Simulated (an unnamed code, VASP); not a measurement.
# Te2Pt in two plane-wave programs

One calculation is typed for both programs; each brings its own data sets and cutoff. How far apart do they land?

Program: the unnamed code. Level of theory: plane waves, with VASP 6.6.1 beside it; relaxation of cell and atoms at PBEsol. Results are calculated unless marked as measured.

**1. The structure**

It takes space group P-3m1 (No. 164, trigonal). Conventional cell: a = 4.044 Å, b = 4.044 Å, c = 5.127 Å, α = 90.00°, β = 90.00°, γ = 120.00°. Nearest to Pt lie 6 Te at 2.69 Å. Nearest to Te lie 3 Pt at 2.69 Å. Farther neighbours and most contacts between anions are not listed.

Coordinates:

```
Pt Te
1.0
     4.04389    0.00000    0.00000
    -2.02195    3.50211    0.00000
     0.00000    0.00000    5.12718
Pt Te
1 2
Direct
  0.00000 0.00000 0.00000
  0.66667 0.33333 0.73754
  0.33333 0.66667 0.26246
```

**2. VASP: relaxation of cell and atoms, PBEsol**

The relaxed volume is the usual yardstick between codes: its relative difference is about their pressure difference at one cell divided by the bulk modulus.

Lines of VASP's logs that name or quote its potential files are left out.

Input file INCAR:

```
SYSTEM = Te2Pt
PREC = Accurate
ENCUT = 520
EDIFF = 1E-07
NELM = 100
ISMEAR = 0
SIGMA = 0.05
LREAL = .FALSE.
ALGO = Normal
GGA = PS
NBANDS = 17
LASPH = .TRUE.
LORBIT = 11
LWAVE = .FALSE.
LCHARG = .FALSE.
KPAR = 4
IBRION = 2
NSW = 50
ISIF = 3
EDIFFG = -0.005
```

Input file POSCAR:

```
Te2Pt
1.0
    4.0438911898      0.0000000000      0.0000000000
   -2.0219455949      3.5021125005      0.0000000000
    0.0000000000      0.0000000000      5.1271784760
Pt Te
1 2
Direct
    0.0000000000      0.0000000000      0.0000000000
    0.6666666667      0.3333333333      0.7375392663
    0.3333333333      0.6666666667      0.2624607337
```

Input file KPOINTS:

```
Automatic mesh
0
Gamma
14 14 10
0 0 0
```

Potentials, in the order of the species: Pt and Te (PBE family, release 64).

Run with:

```bash
$ mpirun -np 4 vasp_std
```

Numbers of over 12 decimals in the logs are rounded to 6 here.

The program printed:

```text
[banner, memory and clock lines left out]
running    4 mpi-ranks, on    1 nodes
 distrk:  each k-point on    1 cores,    4 groups
 distr:  one band on    1 cores,    1 groups

 POSCAR found type information on POSCAR PtTe
 POSCAR found :  2 types and       3 ions
|                                                                             |
|               ----> ADVICE to this user running VASP <----                  |
|                                                                             |
|     You enforced a specific xc type in the INCAR file but a different       |
|     [... a line on the potential file left out ...]
|     I HOPE YOU KNOW WHAT YOU ARE DOING!                                     |
|                                                                             |

 LDA part: xc-table for (Slater+PW92), standard interpolation
 POSCAR, INCAR and KPOINTS ok, starting setup
 FFT: planning ... GRIDC
 FFT: planning ... GRID_SOFT
 FFT: planning ... GRID
 WAVECAR not read
 entering main loop
       N       E                     dE             d eps       ncg     rms          rms(c)
DAV:   1     0.101425349078E+03    0.10143E+03   -0.93631E+03  7120   0.110E+03
DAV:   2    -0.114264499213E+02   -0.11285E+03   -0.10967E+03  8909   0.199E+02
DAV:   3    -0.156729278446E+02   -0.42465E+01   -0.42139E+01  8345   0.398E+01
DAV:   4    -0.157269163756E+02   -0.53989E-01   -0.53878E-01  9322   0.487E+00
DAV:   5    -0.157279509107E+02   -0.10345E-02   -0.10345E-02  8819   0.589E-01    0.136E+01
DAV:   6    -0.154171962462E+02    0.31075E+00   -0.25614E+00  7341   0.134E+01    0.907E+00
DAV:   7    -0.152951669676E+02    0.12203E+00   -0.60263E-01  7280   0.746E+00    0.393E+00
DAV:   8    -0.152643068128E+02    0.30860E-01   -0.76580E-02  7894   0.219E+00    0.103E+00
DAV:   9    -0.152625759228E+02    0.17309E-02   -0.77951E-03  7883   0.720E-01    0.495E-01
DAV:  10    -0.152625038692E+02    0.72054E-04   -0.11670E-03  8091   0.222E-01    0.794E-02
DAV:  11    -0.152624788763E+02    0.24993E-04   -0.18090E-04  8061   0.973E-02    0.460E-02
DAV:  12    -0.152624791912E+02   -0.31487E-06   -0.10639E-05  8833   0.207E-02    0.304E-02
DAV:  13    -0.152624787860E+02    0.40516E-06   -0.19744E-06  7622   0.966E-03    0.705E-03
DAV:  14    -0.152624781462E+02    0.63978E-06   -0.18894E-06  7659   0.112E-02    0.159E-03
DAV:  15    -0.152624781727E+02   -0.26435E-07   -0.87338E-08  3801   0.194E-03
   1 F= -.15262478E+02 E0= -.15261440E+02  d E =-.152625E+02
 curvature:   0.00 expect dE= 0.000E+00 dE for cont linesearch  0.000E+00
 trial: gam= 0.00000 g(F)=  0.293E-07 g(S)=  0.683E-05 ort = 0.000E+00 (trialstep = 0.100E+01)
 search vector abs. value=  0.686E-05
 bond charge predicted
       N       E                     dE             d eps       ncg     rms          rms(c)
DAV:   1    -0.152625274048E+02   -0.49259E-04   -0.82175E-04  7342   0.228E-01    0.435E-02
DAV:   2    -0.152624910265E+02    0.36378E-04   -0.25692E-04  7274   0.150E-01    0.301E-02
DAV:   3    -0.152624805766E+02    0.10450E-04   -0.27291E-05  7368   0.498E-02    0.951E-03
DAV:   4    -0.152624787628E+02    0.18138E-05   -0.52448E-06  7747   0.115E-02    0.402E-03
DAV:   5    -0.152624783970E+02    0.36581E-06   -0.73401E-07  8154   0.627E-03    0.608E-03
DAV:   6    -0.152624783814E+02    0.15562E-07   -0.72452E-08  3762   0.233E-03
   2 F= -.15262478E+02 E0= -.15261439E+02  d E =-.208793E-06
 trial-energy change:   -0.000000  1 .order   -0.000002   -0.000007    0.000003
 step:   0.4471(harm=  0.6723)  dis= 0.00001  next Energy=   -15.262480 (dE=-0.139E-05)
 bond charge predicted
       N       E                     dE             d eps       ncg     rms          rms(c)
DAV:   1    -0.152624938631E+02   -0.15466E-04   -0.25508E-04  7305   0.128E-01    0.242E-02
DAV:   2    -0.152624829146E+02    0.10949E-04   -0.77966E-05  7249   0.825E-02    0.162E-02
DAV:   3    -0.152624798722E+02    0.30423E-05   -0.82379E-06  7335   0.274E-02    0.531E-03
DAV:   4    -0.152624795894E+02    0.28285E-06   -0.16284E-06  7720   0.636E-03    0.215E-03
DAV:   5    -0.152624796212E+02   -0.31812E-07   -0.20446E-07  4122   0.346E-03
   3 F= -.15262480E+02 E0= -.15261441E+02  d E =-.144854E-05
 curvature:  -0.18 expect dE=-0.423E-06 dE for cont linesearch -0.435E-07
 trial: gam= 0.15855 g(F)=  0.698E-06 g(S)=  0.169E-05 ort = 0.130E-05 (trialstep = 0.889E+00)
 search vector abs. value=  0.297E-05
 reached required accuracy - stopping structural energy minimisation
```

Parts of OUTCAR (step 2):

```text
ion  position               nearest neighbor table
   1  0.000  0.000  0.000-   2 2.69   3 2.69   3 2.69   2 2.69   2 2.69   3 2.69
   2  0.667  0.333  0.738-   1 2.69   1 2.69   1 2.69   3 3.37   3 3.37   3 3.37   3 3.56   3 3.56
                             3 3.56
   3  0.333  0.667  0.262-   1 2.69   1 2.69   1 2.69   2 3.37   2 3.37   2 3.37   2 3.56   2 3.56
                             2 3.56

  LATTYP: Found a hexagonal cell.
 ALAT       =     4.0438911898
 C/A-ratio  =     1.2678824022

 Subroutine GETGRP returns: Found 12 space group operations
 (whereof 12 operations were pure point group operations)

The static configuration has the point symmetry D_3d.

 Found    208 irreducible k-points:

   k-points           NKPTS =    208   k-points in BZ     NKDIM =    208   number of bands    NBANDS=     17

   dimension x,y,z NGX =    30 NGY =   30 NGZ =   40
   dimension x,y,z NGXF=    60 NGYF=   60 NGZF=   80

   ENCUT  =  520.0 eV  38.22 Ry    6.18 a.u.   7.52  7.52  9.53*2*pi/ulx,y,z

   NELECT =      22.0000    total number of electrons

 k-points in reciprocal lattice and weights: Automatic mesh
   0.00000000  0.00000000  0.00000000       0.001
   0.07142857  0.00000000  0.00000000       0.003
   0.14285714  0.00000000  0.00000000       0.003
   0.21428571  0.00000000  0.00000000       0.003
   0.28571429  0.00000000  0.00000000       0.003
   0.35714286  0.00000000  0.00000000       0.003
   0.42857143  0.00000000  0.00000000       0.003
   0.50000000  0.00000000  0.00000000       0.002
   0.07142857  0.07142857  0.00000000       0.003
[...]
0.28571429  0.28571429  0.50000000       0.003
   0.35714286  0.28571429  0.50000000       0.003

 average (electrostatic) potential at core
       1 -65.8678       2 -86.3253       3 -86.3253

 E-fermi :   8.6632

 k-point     1 :       0.0000    0.0000    0.0000
  band No.  band energies     occupation
    ...
      6       4.9238      2.00000
      7       4.9238      2.00000
      8       6.0214      2.00000
      9       8.1790      2.00000
     10       8.1790      2.00000
     11       9.5698      0.00000
     12       9.5698      0.00000
     13      10.2870      0.00000
     14      11.1852      0.00000
     15      12.8332      0.00000
    ...

 k-point     2 :       0.0714    0.0000    0.0000
  band No.  band energies     occupation
    ...
      6       4.8780      2.00000
      7       4.8966      2.00000
      8       5.9539      2.00000
      9       7.7508      2.00000
     10       7.9769      2.00000
     11       9.1876      0.00000
     12       9.7453      0.00000
     13      10.4780      0.00000
     14      11.6209      0.00000
     15      13.1285      0.00000
    ...

 k-point     3 :       0.1429    0.0000    0.0000
  band No.  band energies     occupation
    ...
      7       4.8263      2.00000
      8       5.7201      2.00000
      9       7.0194      2.00000
     10       7.5390      2.00000
     11       8.5834      1.97597
     12      10.1059      0.00000
     13      10.5626      0.00000
     14      12.3686      0.00000
     15      13.3811      0.00000
     16      14.6989      0.00000
    ...

  Total       -0.0049126     -0.0049126      0.0075238     -0.0000000      0.0000000      0.0000000
  in kB       -0.1083722     -0.1083722      0.1659747     -0.0000000      0.0000000      0.0000000
  external PRESSURE =      -0.0169232 kB  Pullay stress =       0.0000000 kB

  energy-cutoff  :      520.00
  volume of cell :       72.63
      direct lattice vectors                 reciprocal lattice vectors
     4.044086154  0.000000000  0.000000000     0.247274653  0.142764087  0.000000000
    -2.022043077  3.502281345 -0.000000000    -0.000000000  0.285528175  0.000000000
     0.000000000  0.000000000  5.127852927    -0.000000000  0.000000000  0.195013393

 POSITION                                       TOTAL-FORCE (eV/Angst)
 -----------------------------------------------------------------------------------
     -2.02204      3.50228      5.12785        -0.000000      0.000000     -0.000000
      2.02204      1.16743      3.78200         0.000000     -0.000000      0.002690
     -0.00000      2.33485      1.34585         0.000000      0.000000     -0.002690
 -----------------------------------------------------------------------------------
    total drift:                                0.000000      0.000000      0.000000

  FREE ENERGIE OF THE ION-ELECTRON SYSTEM (eV)
  ---------------------------------------------------
  free  energy   TOTEN  =       -15.2624796212 eV

  energy  without entropy=      -15.2604022487  energy(sigma->0) =      -15.26144093

 reached required accuracy - stopping structural energy minimisation

 total charge
# of ion       s       p       d       tot
------------------------------------------
    1        0.670   0.631   8.097   9.398
    2        1.398   1.852   0.074   3.324
    3        1.398   1.852   0.074   3.324
--------------------------------------------------
tot          3.465   4.335   8.246  16.045

[... 3 further parts left out ...]
```

CONTCAR:

```
Te2Pt
   1.00000000000000
     4.0440861540627120    0.0000000000000000    0.0000000000000000
    -2.0220430770313560    3.5022813445043375   -0.0000000000000000
     0.0000000000000000    0.0000000000000000    5.1278529266176864
  Pt              Te
     1     2
Direct
     0.0000000000000000    1.0000000000000000    1.0000000000000000
     0.6666666667000030    0.3333333332999970    0.7375415871209415
     0.3333333332999970    0.6666666667000030    0.2624584128790585
```

**3. The unnamed code: relaxation of cell and atoms, PBEsol**

The unnamed code runs on its default PAW (the set named soft_2) files.

The same cell, functional, mesh and smearing now go to the unnamed code, which takes its cutoff from its data sets.

Input file input.yaml:

```yaml
crystal:
  lattice:
    - [4.0438911898, 0.0, 0.0]
    - [-2.0219455949, 3.5021125005, 0.0]
    - [0.0, 0.0, 5.127178476]
  atoms:
    - { symbol: Pt, position: [0.0, 0.0, 0.0] }
    - { symbol: Te, position: [0.6666666667, 0.3333333333, 0.7375392663] }
    - { symbol: Te, position: [0.3333333333, 0.6666666667, 0.2624607337] }
hamiltonian:
  xc: pbesol
  pseudopotentials: { kind: paw }
kpoints:
  mp_grid: { grid: [14, 14, 10] }
scf:
  occupations: { method: gaussian, width: 0.05 }
relax:
  f_tol: 0.01
  max_steps: 60
  cell: { stress_tol: 0.05 }
output:
  forces: true
  stress: true
```

Run with:

```bash
$ dft run input.yaml --threads 4 --pin off --max-ram 9216MiB --backend cpu --events-out ev --progress --plain --runs-dir out
```

The program printed:

```text
Engine: dft, aarch64-unknown-linux-gnu
Pseudopotentials: kind: paw
Pseudopotential: Pt, paw, valence charge 18, recommended cutoff 420 eV (normal), Pt.paw
Pseudopotential: Te, paw, valence charge 16, recommended cutoff 420 eV (normal), Te.paw
Functional definition: PBEsol
  exchange = pbesol_x
  correlation = pbesol_c
Crystal: 3 atoms, lattice volume = 72.612 Å³
Basis set: ecut = 420 eV, 1409 PW (Γ), exchange–correlation on 60×60×72 points (8 copies of the dense FFT grid, shifted against one another)
Bands: 30, of which v1, the nominal top of the filled ones, is band 25 counted from 1 (24 counted from 0)
Symmetry: 12 space group operations
Space group: P-3m1 (ITA 164), of the structure as read, at distance tolerance 4.2e-5 Å
k-points: 208 of 1960
Non-local potential: Pt, projectors of the file, l = 0: 3, l = 1: 2, l = 2: 2, l = 3: 1
Non-local potential: Te, projectors of the file, l = 0: 2, l = 1: 2, l = 2: 2, l = 3: 2
PAW form: soft (Blöchl's): semilocal exchange-correlation on the pseudo side does not see the compensation charge
PAW frozen core: Pt, regenerated for the run's functional, and the local potential with it (the file was generated under x = pbe(κ = 0.804, μ = 0.219515), c = pbe(β = 0.066725))
PAW frozen core: Te, regenerated for the run's functional, and the local potential with it (the file was generated under x = pbe(κ = 0.804, μ = 0.219515), c = pbe(β = 0.066725))
PAW one-centre angular grid: Pt, 590 points (default); XC on 64 Gauss nodes
PAW one-centre angular grid: Te, 590 points (default); XC on 64 Gauss nodes
Initial density: superposition of atomic densities (neutral atoms: chi_scale 0, normalization atom), corrected by the library's trained network
Initial wavefunctions: pseudopotential atomic-orbital guess
Functional: x = pbesol(κ = 0.804, μ = 0.123457), c = pbesol(β = 0.046)
SCF iter   1: F=—  HF=-26188.078124 eV  |F-HF|=—  |Δ(HF+E_count)|=         —  Δρ=4.81e-3  dr2=1.87e-2  ethr=1.77e-3  ⟨swp⟩=6.4  Hψ=27111  notcnv=0
preconditioner: auto → LDOS  [metal: Δε(μ)=0.009 eV  Ē_g=8.970 eV  σ=0.050 eV  W_gap=0.11  n_scr=22 (ndim 8)  ℏωp=20.4 eV  f_vac=0.010  D(μ)=1.59/eV (n_scr^D=8)  β→1.0]
SCF iter   2: F=—  HF=-26188.076460 eV  |F-HF|=—  |Δ(HF+E_count)|=   1.66e-3  Δρ=2.74e-3  dr2=8.04e-3  ethr=3.73e-5  ⟨swp⟩=2.0  Hψ=13756  notcnv=0  defer=176
preconditioner: auto → Kerker (q_TF=auto, 2.564 Å⁻¹)  [metal: Δε(μ)=0.014 eV  Ē_g=8.978 eV  σ=0.050 eV  W_gap=0.16  n_scr=22 (ndim 8)  ℏωp=20.4 eV  f_vac=0.009  D(μ)=1.65/eV (n_scr^D=8)  β→0.5]
SCF iter   3: F=—  HF=-26188.073423 eV  |F-HF|=—  |Δ(HF+E_count)|=   3.04e-3  Δρ=6.60e-4  dr2=2.96e-4  ethr=1.61e-5  ⟨swp⟩=2.0  Hψ=11005  notcnv=0  defer=176
SCF iter   4: F=—  HF=-26188.073411 eV  |F-HF|=—  |Δ(HF+E_count)|=   1.25e-5  Δρ=2.40e-4  dr2=4.87e-5  ethr=5.92e-7  ⟨swp⟩=2.4  Hψ=9086  notcnv=0  defer=176
SCF iter   5: F=—  HF=-26188.073427 eV  |F-HF|=—  |Δ(HF+E_count)|=   1.69e-5  Δρ=6.88e-5  dr2=6.79e-6  ethr=9.74e-8  ⟨swp⟩=2.0  Hψ=7933  notcnv=0  defer=176
SCF iter   6: F=—  HF=-26188.073429 eV  |F-HF|=—  |Δ(HF+E_count)|=   1.77e-6  Δρ=2.17e-5  dr2=6.49e-7  ethr=1.36e-8  ⟨swp⟩=2.0  Hψ=8221  notcnv=0  defer=176
SCF iter   7: F=-26188.073429 eV  HF=-26188.073429 eV  |F-HF|=2.48e-8  |Δ(HF+E_count)|=   3.79e-8  Δρ=7.76e-6  dr2=6.80e-8  ethr=2.00e-10  ⟨swp⟩=5.0  Hψ=21607  notcnv=0
SCF 1 converged in 7 iterations: F = -26188.073429 eV  dr2 = 6.80e-8
  greatest PAW one-centre occupation: 1.000 electrons in one spin orbital (limit 2), on the Pt atom at site 0 (counted from 0), in its partial waves of l = 0
relax step   1: F+E_penalty+E_count = -26188.07342917 eV  Δ(F+E_penalty+E_count) = +0.000e0 eV  max|allowed force component| = 5.226e-3 eV/Å  Δτ_max = 0.0000 Å  P = +0.116 GPa  Ω = 72.612 Å³  (7 SCF iters, dr2 threshold 1.00e-7 eV, accepted)
[...]
relax step   2: F+E_penalty+E_count = -26188.07278395 eV  Δ(F+E_penalty+E_count) = +6.452e-4 eV  max|allowed force component| = 4.710e-2 eV/Å  Δτ_max = 0.0106 Å  P = -0.174 GPa  Ω = 73.117 Å³  energy of the carried Pulay correction = -1.328e-4 eV  (6 SCF iters, dr2 threshold 3.48e-8 eV, rejected (line search))
[...]
relax step   3: F+E_penalty+E_count = -26188.07345314 eV  Δ(F+E_penalty+E_count) = -2.397e-5 eV  max|allowed force component| = 1.873e-3 eV/Å  Δτ_max = 0.0022 Å  P = -0.020 GPa  Ω = 72.770 Å³  energy of the carried Pulay correction = -4.166e-5 eV  (9 SCF iters, accepted)
[...]
relax step   4: F+E_penalty+E_count = -26188.07349210 eV  Δ(F+E_penalty+E_count) = -3.896e-5 eV  max|allowed force component| = 1.872e-3 eV/Å  Δτ_max = 0.0000 Å  P = -0.020 GPa  Ω = 72.770 Å³  stress off target by 3.32e-2 GPa  SCF on the basis re-selected at this cell (its energy is not comparable with the rows above)  (4 SCF iters)
basis re-selected at this cell: Δ(F+E_penalty+E_count) = -3.896e-5 eV, ΔP = -0.000 GPa vs the last step (what re-selecting the basis moved, of the pressure what is left beyond the Pulay correction that the steps carried, after the strain that the cell walked since its last selection, with what the two solves' SCF thresholds leave and, on support functions, any second-order correction that the steps lacked; it is no m [...]
SCF converged after 4 iterations
Free energy (F): -26188.073492 eV
Harris-Foulkes:  -26188.073492 eV  (|F-HF|=0.00e0)
Internal energy: -26188.071424 eV  (E = F + TS)
E sigma→0 (E₀):  -26188.072458 eV
Entropy (-TS):   -0.002068 eV (-0.689 meV/atom)
Fermi energy:    13.766410 eV
--- Per-component energies (eV) ---
  E_band       = -697.159885
  E_kinetic    = 1002.337456
  E_local      = -4415.374041  (includes V_loc(G=0)·N_el)
  E_nonlocal   = -413.291182
  E_hartree    = 2347.474564
  E_xc         = -508.735489
  E_vxc        = -512.981122  (∫ρ·V_xc dr)
  E_paw        = -18486.481499  (= ΣΔE_a)
  E_vpaw       = -1052.799854  (= ΣTr[D̂ρ^β])
  E_aug_tail   = -0.000172  (compensation charges beyond the density's cutoff)
  E_ewald      = -5715.037673
  E_core_change = 1.036612  (= ΣΔE_core)
  E_smearing   = -0.002068  (= −TS)
  E_closure    = 0.000000  (closes the sum)
  Σ components = -26188.073492   (vs F -26188.073492, Δ=0.00e0)
--- Forces (eV/Å), atoms counted from 1 ---
  atom   1  Pt     0.00000000     0.00000000     0.00000000
  atom   2  Te     0.00000000    -0.00000000     0.00187155
  atom   3  Te     0.00000000     0.00000000    -0.00187155
  max |Σ_I F_I| component: 2.89e-19 eV/Å
--- Stress (GPa, compression-positive) ---
       -0.033153      -0.000000      -0.000000
       -0.000000      -0.033153       0.000000
       -0.000000       0.000000       0.007021
  P = ⅓ Tr σ = -0.0198 GPa (-0.198 kbar)
--- Relaxed structure (3 steps of the walk, 2 accepted, 1 SCFs on fresh bases) ---
  F+E_penalty+E_count = -26188.07349210 eV   max|allowed force component| = 1.872e-3 eV/Å   (the final SCF, on the basis selected at the relaxed cell)
  cell:  # Å, volume = 72.7701 Å³
    - [4.046028, 0.0, 2.4662053820055434e-19]
    - [-2.023014, 3.503963, -1.2331026910028191e-19]
    - [3.126858404083808e-19, 0, 5.132919]
  atoms:
    - { symbol: Pt, position: [0, 0.0, 0.0] }
    - { symbol: Te, position: [0.666667, 0.333333, 0.737961] }
    - { symbol: Te, position: [0.333333, 0.666667, 0.262039] }
```

It took 21 s on 4 threads of Arm Neoverse V1, shared host; peak memory 0.65 GiB; 80 s of CPU time.

**4. Differences**

Known differences besides the PAW data sets themselves: both relaxations stop at a tolerance, which leaves soft axes loose, and VASP keeps its plane-wave basis; the data sets hold 50 valence electrons in the unnamed code (default PAW (the set named soft_2) files) and 22 in VASP; the cutoff is 420 eV in the unnamed code and 520 eV in VASP; the unnamed code makes its cores anew for this functional, VASP keeps those of its PBE data sets; the unnamed code adds a Pulay correction to the stress that steers its cell, VASP none. Total energies have different zeros and are not compared.

The two programs side by side:

```csv
quantity,unnamed code,VASP,difference
volume (Å³),72.77,72.63,+0.19 %
"edge a after relaxation, in the typed setting (Å)",4.046,4.044,+0.05 %
"edge c after relaxation, in the typed setting (Å)",5.133,5.128,+0.10 %
```

The walks stopped with -0.02 GPa left in the unnamed code and 0.00 GPa in VASP; each walk ends within a tolerance, so the volume difference is uncertain by about these residues over the bulk modulus, most in soft cells.

**5. Summary of results**

| Quantity | Value |
| --- | --- |
| difference in volume (relaxation of cell and atoms, PBEsol) | 0.19 % |

What this shows: The difference in volume is 0.19 % (relaxation of cell and atoms, PBEsol), within the 1.2 % picked in this series as the mark of a large difference, as far as the stopping tolerances let one tell. Differences of this kind measure data sets and numerical settings, not the functional's error against experiment.

[Lines on the potential files, build, host, timing and source positions are cut from VASP's logs without a mark.]

[Logs are printed without paths, hosts, clocks, repeated set-up lines and the standing remarks that a program may print on its own settings, such as how far it seeks lower states.]

[Hosts, paths, dates, database ids (printed as entryN), source tags and the programs' standing remarks are cut or masked in the printed files.]
